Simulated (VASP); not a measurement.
Write the native input for VASP 6.6.1 that does the following.

- Task: single point
- Functional: PBEsol
- Potentials or basis: VASP PAW PBE potentials, release 64 (Hf_pv, Co)
- Cutoff: 520 eV
- k mesh: 10 × 10 × 10
- Occupations: fermi-dirac, width 0.1 eV
- Spin: collinear spin, ferromagnetic start
- Starting moments: [0.0, 1.8] μB
- Dipole correction: no
- Further INCAR settings: ALGO = Normal; EDIFF = 1e-07; NBANDS = 20

The structure of HfCo lies in POSCAR:

```
HfCo
1.0
    3.1640000000      0.0000000000      0.0000000000
    0.0000000000      3.1640000000      0.0000000000
    0.0000000000      0.0000000000      3.1640000000
Hf Co
1 1
Direct
    0.5000000000      0.5000000000      0.5000000000
    0.0000000000     -0.0158027813      0.0000000000
```

These files were run (other wordings do the same):

INCAR

```
SYSTEM = HfCo
  PREC = Accurate
  ENCUT = 520
  EDIFF = 1E-7
  ISMEAR = -1
  SIGMA = 0.1
  LREAL = .False.
  LASPH = .True.
  NELM = 150
  ALGO = Normal
  ISIF = 2
  LWAVE = .False.
  LCHARG = .True.
  ISPIN = 2
  MAGMOM = 0 1.8
  LORBIT = 11
  LMAXMIX = 4
  GGA = PS
  LELF = .True.
  LVHAR = .True.
  NBANDS = 20
```

KPOINTS

```
Automatic mesh
0
Gamma
  10 10 10
  0 0 0
```

Potentials or basis: VASP PAW PBE potentials, release 64 (Hf_pv, Co).

Run with:

```sh
$ cat potpaw_PBE.64/Hf_pv/POTCAR potpaw_PBE.64/Co/POTCAR > POTCAR
$ mpirun -np 1 vasp_std > vasp.out
```

It gave:

The pressure is -8.0 GPa. The largest force is 0.193 eV/Å. The net moment is -0.62 μB per cell. The site moments are Hf +0.07; Co -0.71 μB and the valence electrons inside the program's atomic spheres are Hf 8.44; Co 8.27.

Caveat: the cell stands under tension; the PAW data sets were made with another functional, which shifts forces and pressure a little.

It took 4.9 min on 1 thread of Intel Xeon 8259CL, with other jobs on the host, peak memory 0.25 GiB.
